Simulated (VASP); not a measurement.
# A VASP study of Ti2Te2P (r2SCAN): structure first, properties next, part 5 of 6

What structure and properties does r2SCAN give Ti2Te2P, and how near are they to the measured ones? The start is a computed cell from the Materials Project.

VASP 6.6.1; r2SCAN, no spin polarisation; plane waves and PAW (Ti_sv, Te, P).

Still holding for the runs below: This run has no spin polarisation, although Ti can carry a moment. Its electron count is odd, so without a moment it is a metal by construction.

So far. Step 4 (Band structure (r2SCAN)): There is no gap at this level. Step 5 (Density of states (r2SCAN)): The finer mesh and the other smearing move the Fermi level by +0.02 eV from the 8×8×8 run, a small shift, which tests the Fermi level alone. Of the states within 0.3 eV of the Fermi level, the largest shares in the PAW spheres are Ti d 53 % and Te p 10 %. The rest lies in smaller channels or between the spheres. The relaxed cell has a = 3.651, c = 29.701 Å (conventional setting).

## 7. Zone-centre phonons (r2SCAN) (continued)

Parts of OUTCAR (step 7):

```text
   k-points           NKPTS =    116   k-points in BZ     NKDIM =    116   number of bands    NBANDS=     26

   NELECT =      41.0000    total number of electrons

 E-fermi :   7.0432

 k-point     1 :       0.0000    0.0000    0.0000
  band No.  band energies     occupation
    ...
     16       6.1911      2.00000
     17       6.1913      2.00000
     18       6.6973      2.03456
     19       6.9499      1.70229
     20       6.9499      1.70210
     21       7.2733     -0.06905
     22       8.1375     -0.00000
     23       8.1375     -0.00000
     24       8.4529     -0.00000
     25       8.4529     -0.00000
    ...

  Total       -0.0203176     -0.0203176      0.0757257     -0.0000000      0.0000000      0.0000000
  in kB       -0.2848209     -0.2848209      1.0615552     -0.0000000      0.0000000      0.0000000
  external PRESSURE =       0.1639711 kB  Pullay stress =       0.0000000 kB

 POSITION                                       TOTAL-FORCE (eV/Angst)
 -----------------------------------------------------------------------------------
      0.00000      2.10792      8.57790         0.000000      0.000000     -0.120600
      0.00000      2.10792      1.32248         0.000000      0.000000     -0.013155
      0.00000      0.00000      6.76738         0.000000      0.000000     -0.003596
      0.00000      4.21583      3.13301         0.000000      0.000000     -0.046316
      0.00000      0.00000     -0.01500         0.000000     -0.000000      0.183667
 -----------------------------------------------------------------------------------
    total drift:                                0.000000      0.000015      0.000214

  FREE ENERGIE OF THE ION-ELECTRON SYSTEM (eV)
  ---------------------------------------------------
  free  energy   TOTEN  =       -90.8841178675 eV

  energy  without entropy=      -90.8889892802  energy(sigma->0) =      -90.88574167

 Eigenvectors and eigenvalues of the dynamical matrix
 ----------------------------------------------------

   1 f  =   11.282377 THz    70.889268 2PiTHz  376.339602 cm-1    46.660143 meV
             X         Y         Z           dx          dy          dz
      0.000000  2.107917  8.577904    -0.379135   -0.000000   -0.000000
      0.000000  2.107917  1.322482    -0.379135   -0.000000   -0.000000
      0.000000  0.000000  6.767379     0.024457    0.000000    0.000000
      0.000000  4.215834  3.133007     0.024457    0.000000    0.000000
      0.000000  0.000000  0.000000     0.843396    0.000001    0.000000

   2 f  =   11.282377 THz    70.889268 2PiTHz  376.339602 cm-1    46.660143 meV
             X         Y         Z           dx          dy          dz
      0.000000  2.107917  8.577904    -0.000000    0.379135   -0.000000
      0.000000  2.107917  1.322482    -0.000000    0.379135    0.000000
      0.000000  0.000000  6.767379     0.000000   -0.024457   -0.000000
      0.000000  4.215834  3.133007     0.000000   -0.024457    0.000000
      0.000000  0.000000  0.000000     0.000001   -0.843396   -0.000000

   3 f  =   10.998732 THz    69.107073 2PiTHz  366.878219 cm-1    45.487081 meV
             X         Y         Z           dx          dy          dz
      0.000000  2.107917  8.577904     0.000000    0.000000   -0.371828
      0.000000  2.107917  1.322482     0.000000    0.000000   -0.371828
      0.000000  0.000000  6.767379    -0.000000   -0.000000    0.019287
      0.000000  4.215834  3.133007    -0.000000   -0.000000    0.019287
      0.000000  0.000000  0.000000    -0.000000   -0.000000    0.850144

   4 f  =    9.148089 THz    57.479136 2PiTHz  305.147389 cm-1    37.833437 meV
             X         Y         Z           dx          dy          dz
      0.000000  2.107917  8.577904    -0.000000    0.000000    0.670233
      0.000000  2.107917  1.322482    -0.000000   -0.000000   -0.670233
      0.000000  0.000000  6.767379    -0.000000   -0.000000   -0.225360
      0.000000  4.215834  3.133007    -0.000000    0.000000    0.225360
[...]
X         Y         Z           dx          dy          dz
      0.000000  2.107917  8.577904     0.480777    0.000000    0.000000
      0.000000  2.107917  1.322482     0.480777    0.000000    0.000000
      0.000000  0.000000  6.767379    -0.406169   -0.000000    0.000000
      0.000000  4.215834  3.133007    -0.406169   -0.000000    0.000000
      0.000000  0.000000  0.000000     0.455807    0.000000    0.000000

   9 f  =    4.794089 THz    30.122149 2PiTHz  159.913594 cm-1    19.826750 meV
             X         Y         Z           dx          dy          dz
      0.000000  2.107917  8.577904     0.000000   -0.480777    0.000000
      0.000000  2.107917  1.322482     0.000000   -0.480777   -0.000000
      0.000000  0.000000  6.767379    -0.000000    0.406169    0.000000
      0.000000  4.215834  3.133007    -0.000000    0.406169    0.000000
      0.000000  0.000000  0.000000     0.000000   -0.455807   -0.000000

  10 f  =    3.193722 THz    20.066744 2PiTHz  106.531084 cm-1    13.208165 meV
             X         Y         Z           dx          dy          dz
      0.000000  2.107917  8.577904     0.000000    0.000000    0.225360
      0.000000  2.107917  1.322482     0.000000   -0.000000   -0.225360
      0.000000  0.000000  6.767379     0.000000    0.000000    0.670233
      0.000000  4.215834  3.133007    -0.000000   -0.000000   -0.670233
      0.000000  0.000000  0.000000     0.000000   -0.000000   -0.000000

  11 f  =    2.162728 THz    13.588819 2PiTHz   72.140832 cm-1     8.944319 meV
             X         Y         Z           dx          dy          dz
      0.000000  2.107917  8.577904     0.196554    0.000001   -0.000000
      0.000000  2.107917  1.322482    -0.196554   -0.000001    0.000000
      0.000000  0.000000  6.767379     0.679240    0.000002   -0.000000
      0.000000  4.215834  3.133007    -0.679240   -0.000002    0.000000
      0.000000  0.000000  0.000000    -0.000000   -0.000000   -0.000000

  12 f  =    2.162728 THz    13.588819 2PiTHz   72.140832 cm-1     8.944319 meV
             X         Y         Z           dx          dy          dz
      0.000000  2.107917  8.577904    -0.000001    0.196554   -0.000000
      0.000000  2.107917  1.322482     0.000001   -0.196554    0.000000
      0.000000  0.000000  6.767379    -0.000002    0.679240   -0.000000
      0.000000  4.215834  3.133007     0.000002   -0.679240    0.000000
      0.000000  0.000000  0.000000     0.000000    0.000000   -0.000000

  13 f/i=    0.003467 THz     0.021783 2PiTHz    0.115643 cm-1     0.014338 meV
             X         Y         Z           dx          dy          dz
      0.000000  2.107917  8.577904     0.351723   -0.037434    0.000000
      0.000000  2.107917  1.322482     0.351723   -0.037434    0.000000
      0.000000  0.000000  6.767379     0.575050   -0.061203    0.000000
      0.000000  4.215834  3.133007     0.575050   -0.061203    0.000000
      0.000000  0.000000  0.000000     0.282871   -0.030106    0.000000

  14 f/i=    0.003467 THz     0.021783 2PiTHz    0.115643 cm-1     0.014338 meV
             X         Y         Z           dx          dy          dz
      0.000000  2.107917  8.577904     0.037434    0.351723   -0.000000
      0.000000  2.107917  1.322482     0.037434    0.351723   -0.000000
      0.000000  0.000000  6.767379     0.061203    0.575050   -0.000000
      0.000000  4.215834  3.133007     0.061203    0.575050   -0.000000
      0.000000  0.000000  0.000000     0.030106    0.282871   -0.000000

  15 f/i=    0.017172 THz     0.107896 2PiTHz    0.572800 cm-1     0.071018 meV
             X         Y         Z           dx          dy          dz
      0.000000  2.107917  8.577904     0.000000   -0.000000   -0.355341
      0.000000  2.107917  1.322482     0.000000   -0.000000   -0.355341
      0.000000  0.000000  6.767379     0.000000   -0.000000   -0.577255
      0.000000  4.215834  3.133007     0.000000   -0.000000   -0.577255
      0.000000  0.000000  0.000000     0.000000   -0.000000   -0.284639

 ELASTIC MODULI CONTR FROM IONIC RELAXATION (kBar)
 Direction    XX          YY          ZZ          XY          YZ          ZX
 --------------------------------------------------------------------------------
 XX        -210.2193   -128.0136   -457.0460      0.0000    158.7466     -0.0000
 YY        -128.0136   -210.2193   -457.0460     -0.0000   -158.7466      0.0000
 ZZ        -457.0460   -457.0460  -1236.0213     -0.0000     -0.0000      0.0000
 XY           0.0000     -0.0000     -0.0000    -41.1029     -0.0000    158.7432
 YZ         158.7466   -158.7466     -0.0000     -0.0000   -615.8121      0.0000
 ZX          -0.0000      0.0000      0.0000    158.7432      0.0000   -615.7838
 --------------------------------------------------------------------------------

[... 6 parts as in an earlier step ...]

[... 10 further parts left out ...]
```

The last energy, forces, stress and levels in OUTCAR belong to the last displaced cell, not to the cell of POSCAR.

This step gave:

| Property | Result |
| --- | --- |
| bands | 26 |
| irreducible k-points | 116 |
| pressure of the cell | 0.01319 GPa |
| largest force of the cell | 0.05284 eV/Å |

The modes at Γ (shares of kinetic energy by element, %):

| mode | frequency (cm⁻¹) | symmetry | Ti % | Te % | P % |
| --- | --- | --- | --- | --- | --- |
| 1 | -0.6 | acoustic | 25 | 67 | 8 |
| 2 | -0.1 | acoustic | 25 | 67 | 8 |
| 3 | -0.1 | acoustic | 25 | 67 | 8 |
| 4 | 72.1 | Eg | 8 | 92 | 0 |
| 5 | 72.1 | Eg | 8 | 92 | 0 |
| 6 | 106.5 | A1g | 10 | 90 | 0 |
| 7 | 159.9 | Eu | 46 | 33 | 21 |
| 8 | 159.9 | Eu | 46 | 33 | 21 |
| 9 | 223.6 | Eg | 92 | 8 | 0 |
| 10 | 223.6 | Eg | 92 | 8 | 0 |
| 11 | 228.1 | A2u | 47 | 33 | 20 |
| 12 | 305.1 | A1g | 90 | 10 | 0 |
| 13 | 366.9 | A2u | 28 | 0 | 72 |
| 14 | 376.3 | Eu | 29 | 0 | 71 |
| 15 | 376.3 | Eu | 29 | 0 | 71 |

Displacements in mode 4 (72.1 cm⁻¹), the largest set to 1:
```
Ti1  0.00  0.47  0.00
Ti2  0.00 -0.47  0.00
Te3  0.00  1.00  0.00
Te4  0.00 -1.00  0.00
P5   0.00  0.00  0.00
```

Displacements in mode 7 (159.9 cm⁻¹), the largest set to 1:
```
Ti1  0.00 -0.85  0.00
Ti2  0.00 -0.85  0.00
Te3  0.00  0.44  0.00
Te4  0.00  0.44  0.00
P5   0.00 -1.00  0.00
```

The three acoustic modes lie within 0.6 cm⁻¹ of zero, and all others are real. By the characters of their eigenvectors the optical modes sort into (cm⁻¹) Raman active: Eg 72, A1g 107, Eg 224, A1g 305; infrared active: Eu 160, A2u 228, A2u 367, Eu 376. With a centre of inversion no mode is active in both.

Wall times in the study that this comes from, which may hold more runs than are used here (VASP, r2SCAN, Ti2Te2P, 5 atoms, cutoff 400 eV), all on 4 MPI ranks of Intel Xeon 6975P-C (Granite Rapids), shared host:

| run | k-mesh | runs | wall time |
| --- | --- | --- | --- |
| cell relaxation | 8×8×8 | 1 | 7.4 min |
| SCF | 8×8×8 | 1 | 82 s |
| SCF and bands | 8×8×8 | 2 | 3.3 to 6.7 min each |
| SCF and DOS | 12×12×12 | 1 | 3.6 min |
| SCF and optical response | 12×12×12 | 1 | 7.4 min |
| finite displacements | 10×10×10 | 1 | 40 min |

[end of part 5 of 6]

[Lines on the potential files, build, host, timing and source positions are cut from VASP's logs without a mark.]

[Logs are printed without paths, hosts, clocks, repeated set-up lines and the standing remarks that a program may print on its own settings, such as how far it seeks lower states.]

[Hosts, paths, dates, database ids (printed as entryN), source tags and the programs' standing remarks are cut or masked in the printed files.]

[A measured line is paired with the nearest computed mode of its activity, which favours agreement.]

[In band tables of VASP the shares of atoms and orbitals are scaled to a sum of 1 inside the atoms' spheres.]
